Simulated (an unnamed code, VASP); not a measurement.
# Cross-check of GaSe between VASP and the unnamed code

Aim: how closely do two programs agree when they are given the same cell, functional and k mesh? Of the first pair: The cell is taken from a series of runs on this material, whose earlier steps may have relaxed, scaled, displaced or heated it; both programs get it as it stands.

Main program and level: unnamed code; plane waves, with VASP 6.6.1 beside it; LDA.

## Step 1: The structure

It takes space group R3m (No. 160, trigonal). Conventional cell: a = 3.714 Å, b = 3.714 Å, c = 23.488 Å, α = 90.00°, β = 90.00°, γ = 120.00°. Nearest to Ga lie 1 Ga at 2.40 Å and 3 Se at 2.44 Å. Se has 3 Ga at 2.44 Å nearest. Nearest to Se lie 3 Ga at 2.44 Å. Farther neighbours and most contacts between anions are not listed.

Structure file:

```cif
data_structure
_symmetry_space_group_name_H-M 'R3m:H'
_symmetry_Int_Tables_number 160
_cell_length_a 3.7143
_cell_length_b 3.7143
_cell_length_c 23.4878
_cell_angle_alpha 90.000
_cell_angle_beta 90.000
_cell_angle_gamma 120.000
_cell_volume 280.62
loop_
_atom_site_label
_atom_site_type_symbol
_atom_site_symmetry_multiplicity
_atom_site_Wyckoff_symbol
_atom_site_fract_x
_atom_site_fract_y
_atom_site_fract_z
_atom_site_occupancy
Ga1 Ga 3 a 0.00000 0.00000 0.05137 1
Ga2 Ga 3 a 0.66667 0.33333 0.28234 1
Se1 Se 3 a 0.66667 0.33333 0.10076 1
Se2 Se 3 a 0.33333 0.66667 0.23287 1
```

## Step 2: VASP: relaxation of cell and atoms, LDA

The relaxed volume is the usual yardstick between codes: in a stiff, nearly cubic crystal its relative difference is about their pressure difference at one cell divided by the bulk modulus.

Lines of VASP's logs that name or quote its potential files are left out.

INCAR reads:

```
SYSTEM = GaSe
PREC = Accurate
ENCUT = 500
EDIFF = 1E-07
NELM = 120
ISMEAR = 0
SIGMA = 0.02
LREAL = .FALSE.
ALGO = Normal
GGA = CA
NBANDS = 25
LORBIT = 11
LWAVE = .FALSE.
LCHARG = .FALSE.
ISIF = 3
IBRION = 2
NSW = 80
EDIFFG = -0.005
LASPH = .TRUE.
GGA_COMPAT = .FALSE.
NELMIN = 4
EFERMI = MIDGAP
KPAR = 2
```

POSCAR reads:

```
GaSe
1.0
    1.8571370000      1.0722190000      7.8292640000
   -1.8571370000      1.0722190000      7.8292640000
    0.0000000000     -2.1444380000      7.8292640000
Ga Se
2 2
Direct
    0.9486313571      0.9486313571      0.9486313571
    0.0509963218      0.0509963218      0.0509963218
    0.2325757994      0.2325757994      0.2325757994
    0.4337964590      0.4337964590      0.4337964590
```

KPOINTS reads:

```
Automatic mesh
0
Gamma
9 9 9
0 0 0
```

PAW data sets: Ga_d and Se (LDA family, release 64).

Launch:

```
$ mpirun -np 2 vasp_std
```

Numbers of over 12 decimals in the logs are rounded to 6 here.

Log:

```text
[banner, memory and clock lines left out]
running    2 mpi-ranks, on    1 nodes
 distrk:  each k-point on    1 cores,    2 groups
 distr:  one band on    1 cores,    1 groups

 POSCAR found type information on POSCAR GaSe
 POSCAR found :  2 types and       4 ions
 LDA part: xc-table for (Slater(with rela. corr.)+CA(PZ))
 , standard interpolation
 POSCAR, INCAR and KPOINTS ok, starting setup
 FFT: planning ... GRIDC
 FFT: planning ... GRID_SOFT
 FFT: planning ... GRID
 WAVECAR not read
 entering main loop
       N       E                     dE             d eps       ncg     rms          rms(c)
DAV:   1     0.270086574507E+03    0.27009E+03   -0.17910E+04  4267   0.209E+03
DAV:   2     0.156220122043E+02   -0.25446E+03   -0.24832E+03  4674   0.453E+02
DAV:   3    -0.169712576976E+02   -0.32593E+02   -0.32132E+02  5515   0.132E+02
DAV:   4    -0.180323227394E+02   -0.10611E+01   -0.10590E+01  4766   0.257E+01
DAV:   5    -0.180556749420E+02   -0.23352E-01   -0.23338E-01  5554   0.356E+00    0.564E+00
DAV:   6    -0.177762378521E+02    0.27944E+00   -0.40082E-01  5946   0.120E+01    0.342E+00
DAV:   7    -0.177050645577E+02    0.71173E-01   -0.25359E-01  4914   0.343E+00    0.622E-01
DAV:   8    -0.177044033122E+02    0.66125E-03   -0.28415E-02  4554   0.185E+00    0.309E-01
DAV:   9    -0.177040947449E+02    0.30857E-03   -0.27705E-03  5588   0.582E-01    0.848E-02
DAV:  10    -0.177039970282E+02    0.97717E-04   -0.51729E-04  4564   0.257E-01    0.292E-02
DAV:  11    -0.177040072176E+02   -0.10189E-04   -0.10027E-04  5132   0.230E-01    0.151E-02
DAV:  12    -0.177040081775E+02   -0.95983E-06   -0.19253E-05  5948   0.140E-01    0.116E-02
DAV:  13    -0.177040087703E+02   -0.59279E-06   -0.63149E-06  5252   0.222E-02    0.517E-03
DAV:  14    -0.177040088043E+02   -0.34001E-07   -0.45633E-07  4395   0.145E-02
   1 F= -.17704009E+02 E0= -.17704009E+02  d E =-.177040E+02
[...]
2 F= -.17704136E+02 E0= -.17704136E+02  d E =-.127028E-03
[...]
3 F= -.17704262E+02 E0= -.17704262E+02  d E =-.253231E-03
[...]
4 F= -.17704262E+02 E0= -.17704262E+02  d E =-.253194E-03
 curvature:  -0.29 expect dE=-0.450E-05 dE for cont linesearch -0.488E-06
 ZBRENT: accuracy reached
 trial: gam= 0.06071 g(F)=  0.136E-04 g(S)=  0.185E-05 ort =-0.386E-04 (trialstep = 0.919E+00)
 search vector abs. value=  0.140E-04
 bond charge predicted
       N       E                     dE             d eps       ncg     rms          rms(c)
DAV:   1    -0.177042677686E+02   -0.57555E-05   -0.17219E-03  4348   0.264E-01    0.995E-03
DAV:   2    -0.177042705821E+02   -0.28134E-05   -0.50616E-05  6109   0.613E-02    0.552E-03
DAV:   3    -0.177042700824E+02    0.49966E-06   -0.15934E-06  5802   0.121E-02    0.265E-03
DAV:   4    -0.177042699088E+02    0.17356E-06   -0.25316E-07  3779   0.792E-03    0.600E-04
DAV:   5    -0.177042698996E+02    0.92523E-08   -0.56889E-08  2268   0.644E-03
   5 F= -.17704270E+02 E0= -.17704270E+02  d E =-.790114E-05
 trial-energy change:   -0.000008  1 .order   -0.000008   -0.000012   -0.000004
 step:   1.3104(harm=  1.3104)  dis= 0.00064  next Energy=   -17.704271 (dE=-0.857E-05)
 reached required accuracy - stopping structural energy minimisation
```

Hardware: 2 MPI ranks of AMD EPYC 7B13 (Zen 3), shared host.

OUTCAR, selected parts (step 2):

```text
ion  position               nearest neighbor table
   1  0.949  0.949  0.949-   2 2.40   3 2.44   3 2.44   3 2.44
   2  0.051  0.051  0.051-   1 2.40   4 2.44   4 2.44   4 2.44
   3  0.233  0.233  0.233-   1 2.44   1 2.44   1 2.44
   4  0.434  0.434  0.434-   2 2.44   2 2.44   2 2.44

  LATTYP: Found a trigonal (rhomboedric) cell.
 ALAT       =     8.1176342738
 COS(alpha) =     0.8953210918

 Subroutine GETGRP returns: Found  6 space group operations
 (whereof  6 operations were pure point group operations)

The static configuration has the point symmetry C_3v.

 Found     85 irreducible k-points:

   k-points           NKPTS =     85   k-points in BZ     NKDIM =     85   number of bands    NBANDS=     25

   dimension x,y,z NGX =    60 NGY =   60 NGZ =   60
   dimension x,y,z NGXF=   120 NGYF=  120 NGZF=  120

   ENCUT  =  500.0 eV  36.75 Ry    6.06 a.u.  14.80 14.80 14.80*2*pi/ulx,y,z

   NELECT =      38.0000    total number of electrons

 k-points in reciprocal lattice and weights: Automatic mesh
   0.00000000  0.00000000  0.00000000       0.001
   0.11111111  0.00000000  0.00000000       0.008
   0.22222222  0.00000000  0.00000000       0.008
   0.33333333  0.00000000  0.00000000       0.008
   0.44444444  0.00000000  0.00000000       0.008
   0.11111111  0.11111111  0.00000000       0.008
   0.22222222  0.11111111  0.00000000       0.016
   0.33333333  0.11111111  0.00000000       0.016
   0.44444444  0.11111111  0.00000000       0.016
[...]
0.44444444  0.44444444  0.44444444       0.003
  -0.44444444  0.44444444  0.44444444       0.008

 average (electrostatic) potential at core
       1 -67.8635       2 -67.8651       3 -60.8923       4 -60.8969

 E-fermi :   4.1913

 k-point     1 :       0.0000    0.0000    0.0000
  band No.  band energies     occupation
    ...
     15       1.9242      2.00000
     16       2.3675      2.00000
     17       2.3675      2.00000
     18       2.3711      2.00000
     19       2.3711      2.00000
     20       5.6308      0.00000
     21       5.9157      0.00000
     22       7.6834      0.00000
     23       7.6834      0.00000
     24       9.0030      0.00000
    ...

 k-point     2 :       0.1111    0.0000    0.0000
  band No.  band energies     occupation
    ...
     15       1.1294      2.00000
     16       1.7904      2.00000
     17       2.1247      2.00000
     18       2.1972      2.00000
     19       2.3890      2.00000
     20       6.1501      0.00000
     21       6.4932      0.00000
     22       7.2945      0.00000
     23       7.9247      0.00000
     24       8.6556      0.00000
    ...

 k-point     3 :       0.2222    0.0000    0.0000
  band No.  band energies     occupation
    ...
     15      -0.2679      2.00000
     16       1.3097      2.00000
     17       1.6642      2.00000
     18       1.7562      2.00000
     19       2.4846      2.00000
     20       5.6633      0.00000
     21       6.1936      0.00000
     22       7.9879      0.00000
     23       8.3297      0.00000
     24       8.3361      0.00000
    ...

  Total       -0.0056233     -0.0056233     -0.0160209     -0.0000000     -0.0000000      0.0000000
  in kB       -0.0960239     -0.0960240     -0.2735729     -0.0000000     -0.0000000      0.0000000
  external PRESSURE =      -0.1552070 kB  Pullay stress =       0.0000000 kB

  energy-cutoff  :      500.00
  volume of cell :       93.83
      direct lattice vectors                 reciprocal lattice vectors
     1.859084176  1.073343204  7.836742282     0.268949629  0.155278075  0.042534681
    -1.859084176  1.073343204  7.836742282    -0.268949629  0.155278075  0.042534681
     0.000000000 -2.146686408  7.836742282     0.000000000 -0.310556150  0.042534681

 POSITION                                       TOTAL-FORCE (eV/Angst)
 -----------------------------------------------------------------------------------
      0.00000      0.00000     22.30260        -0.000000      0.000000     -0.002640
      0.00000      0.00000      1.19885         0.000000      0.000000      0.002511
      0.00000      0.00000      5.46649        -0.000000     -0.000000     -0.004166
      0.00000      0.00000     10.20009         0.000000     -0.000000      0.004296
 -----------------------------------------------------------------------------------
    total drift:                               -0.000000      0.000044      0.000424

  FREE ENERGIE OF THE ION-ELECTRON SYSTEM (eV)
  ---------------------------------------------------
  free  energy   TOTEN  =       -17.7042698996 eV

  energy  without entropy=      -17.7042698996  energy(sigma->0) =      -17.70426990

 reached required accuracy - stopping structural energy minimisation

 total charge
# of ion       s       p       d       tot
------------------------------------------
    1        0.909   0.781   9.999  11.689
    2        0.909   0.779   9.999  11.687
    3        1.474   2.360   0.034   3.868
    4        1.474   2.359   0.034   3.867
--------------------------------------------------
tot          4.766   6.279  20.065  31.111

[... 3 further parts left out ...]
```

CONTCAR:

```
GaSe
   1.00000000000000
     1.8590841761107817    1.0733432040768307    7.8367422815982843
    -1.8590841761107817    1.0733432040768307    7.8367422815982843
     0.0000000000000000   -2.1466864081536614    7.8367422815982843
  Ga              Se
     2     2
Direct
     0.9486340898416744    0.9486340898416744    0.9486340898416744
     0.0509927587929999    0.0509927587929999    0.0509927587929999
     0.2325153959968392    0.2325153959968392    0.2325153959968392
     0.4338576926684871    0.4338576926684871    0.4338576926684871
```

## Step 3: unnamed code: relaxation of cell and atoms, LDA

The unnamed code runs on its default PAW (the set named soft_2) files.

The same cell, functional (in two slightly different forms), mesh and smearing now go to the unnamed code, which takes its cutoff from its data sets.

input.yaml reads:

```yaml
crystal:
  lattice:
    - [1.8571373546, 1.0722187516, 7.8292639825]
    - [-1.8571373546, 1.0722187516, 7.8292639825]
    - [0.0, -2.1444375032, 7.8292639825]
  atoms:
    - { symbol: Ga, position: [0.9486313754, 0.9486313754, 0.9486313754] }
    - { symbol: Ga, position: [0.0509963309, 0.0509963309, 0.0509963309] }
    - { symbol: Se, position: [0.2325758135, 0.2325758135, 0.2325758135] }
    - { symbol: Se, position: [0.4337964802, 0.4337964802, 0.4337964802] }
kpoints:
  mp_grid: { grid: [9, 9, 9] }
hamiltonian:
  xc: lda
scf:
  occupations: { method: gaussian, width: 0.02 }
output:
  forces: true
  stress: true
  eigenvalues: true
  write_density: true
  write_potential: true
  elf: true
  volumetric_format: npy
relax:
  adjacent_minimum: "off"
  f_tol: 0.005
  max_steps: 80
  cell: { stress_tol: 0.05 }
```

Launch:

```
$ dft run input.yaml --threads 8 --pin off --max-ram 14336MiB --backend cpu --events-out ev --progress --plain --runs-dir out
```

Log:

```text
basis.fft_grid_basis auto: the FFT boxes are laid along the combinations [[1, -1, 0], [0, 1, 0], [0, -1, 1]] of the cell's own vectors, 3.714, 8.118 and 3.714 Å long. The dense box has 25×60×25 points. Along the cell's own vectors, as sized, it would have 60×60×60, 5.76 times as many. Of the 6 symmetry operations that the crystal satisfies within crystal.symmetry.tolerance (time reversal apart; of a slab, those that  [...]
Engine: dft, x86_64-unknown-linux-gnu
Pseudopotentials: kind: paw
Pseudopotential: Ga, paw, valence charge 13, recommended cutoff 420 eV (normal), Ga.paw
Pseudopotential: Se, paw, valence charge 16, recommended cutoff 420 eV (normal), Se.paw
Functional definition: SPW92
  exchange = slater_x
  correlation = pw_c
Crystal: 4 atoms, lattice volume = 93.540 Å³
Basis set: ecut = 420 eV, 1839 PW (Γ), FFT grids on a1−a2, a2, −a2+a3
Bands: 35, of which v1, the nominal top of the filled ones, is band 29 counted from 1 (28 counted from 0)
Symmetry: 6 space group operations
Space group: R3m (ITA 160), of the structure as read, at distance tolerance 4.5e-5 Å
k-points: 85 of 729 (time reversal used)
Non-local potential: Ga, projectors of the file, l = 0: 2, l = 1: 2, l = 2: 3, l = 3: 1
Non-local potential: Se, projectors of the file, l = 0: 2, l = 1: 2, l = 2: 3, l = 3: 1
PAW form: soft (Blöchl's): semilocal exchange-correlation on the pseudo side does not see the compensation charge
PAW frozen core: Ga, regenerated for the run's functional, and the local potential with it (the file was generated under x = pbe(κ = 0.804, μ = 0.219515), c = pbe(β = 0.066725))
PAW frozen core: Se, regenerated for the run's functional, and the local potential with it (the file was generated under x = pbe(κ = 0.804, μ = 0.219515), c = pbe(β = 0.066725))
PAW one-centre angular grid: Ga, 590 points (default); XC on 64 Gauss nodes
PAW one-centre angular grid: Se, 590 points (default); XC on 64 Gauss nodes
Initial density: superposition of atomic densities (neutral atoms: chi_scale 0, normalization atom), corrected by the library's trained network
Initial wavefunctions: pseudopotential atomic-orbital guess
Functional: x = slater, c = lda
SCF iter   1: F=—  HF=-18182.666530 eV  |F-HF|=—  |Δ(HF+E_count)|=         —  Δρ=5.16e-3  dr2=1.85e-2  ethr=1.77e-3  ⟨swp⟩=6.1  Hψ=11895  notcnv=0
preconditioner: auto → Resta (q_TF=auto, 2.519 Å⁻¹)  ε∞=3.6  [insulator: Δε(μ)=0.949 eV  Ē_g=14.747 eV  σ=0.020 eV  W_gap=1.00  n_scr=30 (ndim 8)  ℏωp=23.7 eV  f_vac=0.077  D(μ)=0.00/eV (n_scr^D=0)  ε∞_Penn≈3.6]
SCF iter   2: F=—  HF=-18182.662324 eV  |F-HF|=—  |Δ(HF+E_count)|=   4.21e-3  Δρ=2.55e-3  dr2=2.99e-3  ethr=3.19e-5  ⟨swp⟩=3.0  Hψ=5656  notcnv=0  defer=97
SCF iter   3: F=—  HF=-18182.661914 eV  |F-HF|=—  |Δ(HF+E_count)|=   4.11e-4  Δρ=9.12e-4  dr2=3.85e-4  ethr=5.16e-6  ⟨swp⟩=2.0  Hψ=3111  notcnv=0  defer=97
SCF iter   4: F=—  HF=-18182.661898 eV  |F-HF|=—  |Δ(HF+E_count)|=   1.58e-5  Δρ=2.15e-4  dr2=4.56e-5  ethr=6.64e-7  ⟨swp⟩=2.0  Hψ=3896  notcnv=0  defer=97
SCF iter   5: F=—  HF=-18182.661873 eV  |F-HF|=—  |Δ(HF+E_count)|=   2.50e-5  Δρ=7.52e-5  dr2=6.35e-6  ethr=7.86e-8  ⟨swp⟩=2.0  Hψ=4493  notcnv=0  defer=97
SCF iter   6: F=—  HF=-18182.661873 eV  |F-HF|=—  |Δ(HF+E_count)|=   4.38e-7  Δρ=1.38e-5  dr2=2.53e-7  ethr=1.09e-8  ⟨swp⟩=3.0  Hψ=5340  notcnv=0  defer=97
SCF iter   7: F=-18182.661873 eV  HF=-18182.661873 eV  |F-HF|=2.83e-8  |Δ(HF+E_count)|=   5.33e-9  Δρ=4.75e-6  dr2=2.73e-8  ethr=1.72e-10  ⟨swp⟩=13.1  Hψ=25858  notcnv=0
SCF 1 converged in 7 iterations: F = -18182.661873 eV  dr2 = 2.73e-8
  greatest PAW one-centre occupation: 1.000 electrons in one spin orbital (limit 2), on the Se atom at site 2 (counted from 0), in its partial waves of l = 2
relax step   1: F+E_penalty+E_count = -18182.66187314 eV  Δ(F+E_penalty+E_count) = +0.000e0 eV  max|allowed force component| = 1.278e-3 eV/Å  Δτ_max = 0.0000 Å  P = -0.020 GPa  Ω = 93.540 Å³  (7 SCF iters, dr2 threshold 1.00e-7 eV, accepted)
Initial density: handed on by an earlier stage of this run
Initial wavefunctions: pseudopotential atomic-orbital guess (no wavefunctions were taken with the density)
iter 1 solved again at ethr=9.78e-8 eV; its pass at ethr=3.10e-3 eV (dr2=5.67e-5 eV) is discarded
SCF iter   1: F=—  HF=-18182.661875 eV  |F-HF|=—  |Δ(HF+E_count)|=         —  Δρ=4.78e-6  dr2=2.79e-8  ethr=9.78e-8  ⟨swp⟩=3.4  Hψ=19353  notcnv=0
preconditioner: auto → Resta (q_TF=auto, 2.519 Å⁻¹)  ε∞=3.6  [insulator: Δε(μ)=0.967 eV  Ē_g=14.749 eV  σ=0.020 eV  W_gap=1.00  n_scr=30 (ndim 8)  ℏωp=23.7 eV  f_vac=0.065  D(μ)=0.00/eV (n_scr^D=0)  ε∞_Penn≈3.6]
SCF iter   2: F=—  HF=-18182.661873 eV  |F-HF|=—  |Δ(HF+E_count)|=   1.40e-6  Δρ=3.11e-6  dr2=1.38e-8  ethr=4.81e-11  ⟨swp⟩=2.5  Hψ=5743  notcnv=0
SCF iter   3: F=—  HF=-18182.661873 eV  |F-HF|=—  |Δ(HF+E_count)|=   2.79e-9  Δρ=1.98e-6  dr2=5.44e-9  ethr=2.37e-11  ⟨swp⟩=1.2  Hψ=3003  notcnv=0
SCF iter   4: F=—  HF=-18182.661873 eV  |F-HF|=—  |Δ(HF+E_count)|=   2.86e-9  Δρ=5.70e-7  dr2=5.15e-10  ethr=9.39e-12  ⟨swp⟩=2.3  Hψ=3924  notcnv=0
SCF iter   5: F=-18182.661873 eV  HF=-18182.661873 eV  |F-HF|=3.27e-11  |Δ(HF+E_count)|=  6.18e-11  Δρ=2.04e-7  dr2=2.68e-11  ethr=1.00e-12  ⟨swp⟩=5.0  Hψ=16160  notcnv=0
SCF 2 converged in 5 iterations: F = -18182.661873 eV  dr2 = 2.68e-11
relax step   2: F+E_penalty+E_count = -18182.66187316 eV  Δ(F+E_penalty+E_count) = -2.111e-8 eV  max|allowed force component| = 1.261e-3 eV/Å  Δτ_max = 0.0000 Å  P = -0.020 GPa  Ω = 93.540 Å³  stress off target by 4.65e-2 GPa  SCF on the basis re-selected at this cell (its energy is not comparable with the rows above)  (5 SCF iters)
basis re-selected at this cell: Δ(F+E_penalty+E_count) = -2.111e-8 eV, ΔP = +0.000 GPa vs the last step (what re-selecting the basis moved, of the pressure what is left beyond the Pulay correction that the steps carried, after the strain that the cell walked since its last selection, with what the two solves' SCF thresholds leave and, on support functions, any second-order correction that the steps lacked; it is no m [...]
SCF converged after 5 iterations
Free energy (F): -18182.661873 eV
Harris-Foulkes:  -18182.661873 eV  (|F-HF|=3.27e-11)
Internal energy: -18182.661873 eV  (E = F + TS)
E sigma→0 (E₀):  -18182.661873 eV
Fermi energy:    8.147946 eV
--- Per-component energies (eV) ---
  E_band       = -924.969805
  E_kinetic    = 471.576839
  E_local      = -9242.515347  (includes V_loc(G=0)·N_el)
  E_nonlocal   = -325.488358
  E_hartree    = 4442.863379
  E_xc         = -345.610597
  E_vxc        = -315.155348  (∫ρ·V_xc dr)
  E_paw        = -7478.568726  (= ΣΔE_a)
  E_vpaw       = -399.113094  (= ΣTr[D̂ρ^β])
  E_aug_tail   = -0.001454  (compensation charges beyond the density's cutoff)
  E_ewald      = -5712.809293
  E_core_change = 7.891684  (= ΣΔE_core)
  E_smearing   = -0.000000  (= −TS)
  E_closure    = 0.000000  (closes the sum)
  Σ components = -18182.661873   (vs F -18182.661873, Δ=0.00e0)
--- Forces (eV/Å), atoms counted from 1 ---
  atom   1  Ga     0.00000000     0.00000000    -0.00126101
  atom   2  Ga    -0.00000000     0.00000000     0.00072799
  atom   3  Se     0.00000000    -0.00000000     0.00013426
  atom   4  Se    -0.00000000    -0.00000000     0.00039834
  max |Σ_I F_I| component: 4.14e-7 eV/Å
--- Stress (GPa, compression-positive) ---
       -0.006844       0.000000       0.000000
        0.000000      -0.006844       0.000000
        0.000000       0.000000      -0.046469
  P = ⅓ Tr σ = -0.0201 GPa (-0.201 kbar)
--- Band table (eV; the first three rows and the last of 85) ---
  k-point 0: bands = [... 25 lower, 6.3263, 6.3263, 6.3299, 6.3299, 9.5978, 9.8799, 11.6549, 11.6549, ... 2 higher]
  k-point 1: bands = [... 25 lower, 5.7475, 6.0830, 6.1556, 6.3455, 10.1179, 10.4597, 11.2618, 11.8963, ... 2 higher]
  k-point 2: bands = [... 25 lower, 5.2611, 5.6212, 5.7135, 6.4394, 9.6262, 10.1612, 11.9598, 12.3008, ... 2 higher]
  k-point 84: bands = [... 25 lower, 5.3995, 5.9702, 6.2812, 7.6114, 9.4921, 10.4090, 11.3501, 11.8042, ... 2 higher]
--- Relaxed structure (1 steps of the walk, 1 accepted, 1 SCFs on fresh bases) ---
  F+E_penalty+E_count = -18182.66187316 eV   max|allowed force component| = 1.261e-3 eV/Å   (the final SCF, on the basis selected at the relaxed cell)
  cell:  # Å, volume = 93.5405 Å³
    - [1.857137, 1.072219, 7.8292639825]
    - [-1.857137, 1.072219, 7.8292639825]
    - [0.0, -2.144438, 7.8292639825]
  atoms:
    - { symbol: Ga, position: [0.948631, 0.948631, 0.948631] }
    - { symbol: Ga, position: [0.0509963309, 0.0509963309, 0.0509963309] }
    - { symbol: Se, position: [0.2325758135, 0.2325758135, 0.2325758135] }
    - { symbol: Se, position: [0.4337964802, 0.4337964802, 0.4337964802] }
```

The job ended after 2.7 s (8 threads of AMD EPYC 9R45 (Zen 5), shared host; peak memory 0.66 GiB).

In the SCF lines HF is the Harris–Foulkes energy and dr2 the Hartree energy of the density residual, in eV; the loop may stop once dr2 is under the threshold and the program's other checks hold. Hψ counts applications of the Hamiltonian.

## Step 4: Differences

Known differences besides the potentials themselves: the two LDA forms differ slightly; the data sets hold 58 valence electrons in the unnamed code (on its default PAW (the set named soft_2) files) and 38 in VASP; the cutoff is 420 eV in the unnamed code and 500 eV in VASP; VASP's log shows a relativistic correction to its local exchange, the unnamed code's none; the unnamed code adds a Pulay correction to the stress that steers its cell, VASP none. Total energies have different zeros and are not compared.

Both answers:

| quantity | unnamed code | VASP | difference |
| --- | --- | --- | --- |
| volume (Å³) | 93.54 | 93.83 | -0.30 % |
| edge a after relaxation, in the typed setting (Å) | 8.118 | 8.125 | -0.10 % |

(Part 1 of 2 ends here.)

[Lines on the potential files, build, host, timing and source positions are cut from VASP's logs without a mark.]

[Logs are printed without paths, hosts, clocks, repeated set-up lines and the standing remarks that a program may print on its own settings, such as how far it seeks lower states.]

[Hosts, paths, dates, database ids (printed as entryN), source tags and the programs' standing remarks are cut or masked in the printed files.]

[VASP runs that did not converge can be left out without a line of their own.]
